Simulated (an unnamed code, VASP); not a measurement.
## BaC2: VASP beside the unnamed code

The input INCAR:

```
  ALGO = Normal
  EDIFF = 1E-6
  ENCUT = 520
  ISIF = 2
  ISMEAR = 0
  LASPH = T
  LCHARG = F
  LREAL = F
  LWAVE = F
  NBANDS = 16
  NELM = 80
  PREC = Accurate
  SIGMA = 0.05
```

The input KPOINTS:

```
k-points
0
Gamma
  9 9 9
```

POSCAR

```
BaC2
1.0
    2.6188173636      1.5119749099      2.4859528344
   -2.6188173636      1.5119749099      2.4859528344
    0.0000000000     -3.0239498197      2.4859528344
Ba C
1 2
Direct
    0.0000000000      0.0000000000      0.0000000000
    0.5949935062      0.5949935062      0.5949935062
    0.4251195062      0.4251195062      0.4251195062
```

Input for the unnamed code:

```yaml
crystal:
  lattice:
    - [2.6188173636, 1.5119749099, 2.4859528344]
    - [-2.6188173636, 1.5119749099, 2.4859528344]
    - [0.0, -3.0239498197, 2.4859528344]
  atoms:
    - { symbol: Ba, position: [0.0, 0.0, 0.0] }
    - { symbol: C, position: [0.5949935062, 0.5949935062, 0.5949935062] }
    - { symbol: C, position: [0.4251195062, 0.4251195062, 0.4251195062] }
basis:
  ecutwfc: 420
kpoints:
  mp_grid: { grid: [9, 9, 9] }
hamiltonian:
  xc: lda
scf:
  occupations: { method: gaussian, width: 0.05 }
output:
  forces: true
  stress: true
  eigenvalues: true
```

Change from the starting cell: all C atoms moved +0.075 Å, as atom 2 along Cartesian [0 0 1].

Alike in both runs: task single point; functional LDA; k mesh 9 × 9 × 9; occupations gaussian, width 0.05 eV; no spin polarisation.

|  | VASP | unnamed code |
| --- | --- | --- |
| version | VASP 6.6.1 | unnamed code |
| potentials or method | VASP PAW LDA potentials, release 64 (Ba_sv, C) | scalar-relativistic, plane waves, PAW |
| plane-wave cutoff (eV) | 520 | 420 |
| valence electrons in the cell | 18 | 18 |

VASP gave:

| Property | Result |
| --- | --- |
| gap on the k mesh at the Fermi level (eV) | 1.25 |
| least direct gap on the mesh (eV) | 2.14 |
| pressure (GPa) | -4.5 |
| largest component of the traceless stress (GPa) | 0.69 |
| rms of the force components (eV/Å) | 0.194 |

Q: Which values does the unnamed code return?

A: gap on the k mesh at the Fermi level (eV): 1.35; least direct gap on the mesh (eV): 2.20; pressure (GPa): -5.4; largest component of the traceless stress (GPa): 0.84; rms of the force components (eV/Å): 0.214.

Atom by atom the forces differ by 0.022 eV/Å (rms over components).

Caveats: spin-orbit coupling is left out, which moves the levels of the heavy elements; an odd mesh through Γ misses points on the zone boundary, where band edges often lie.
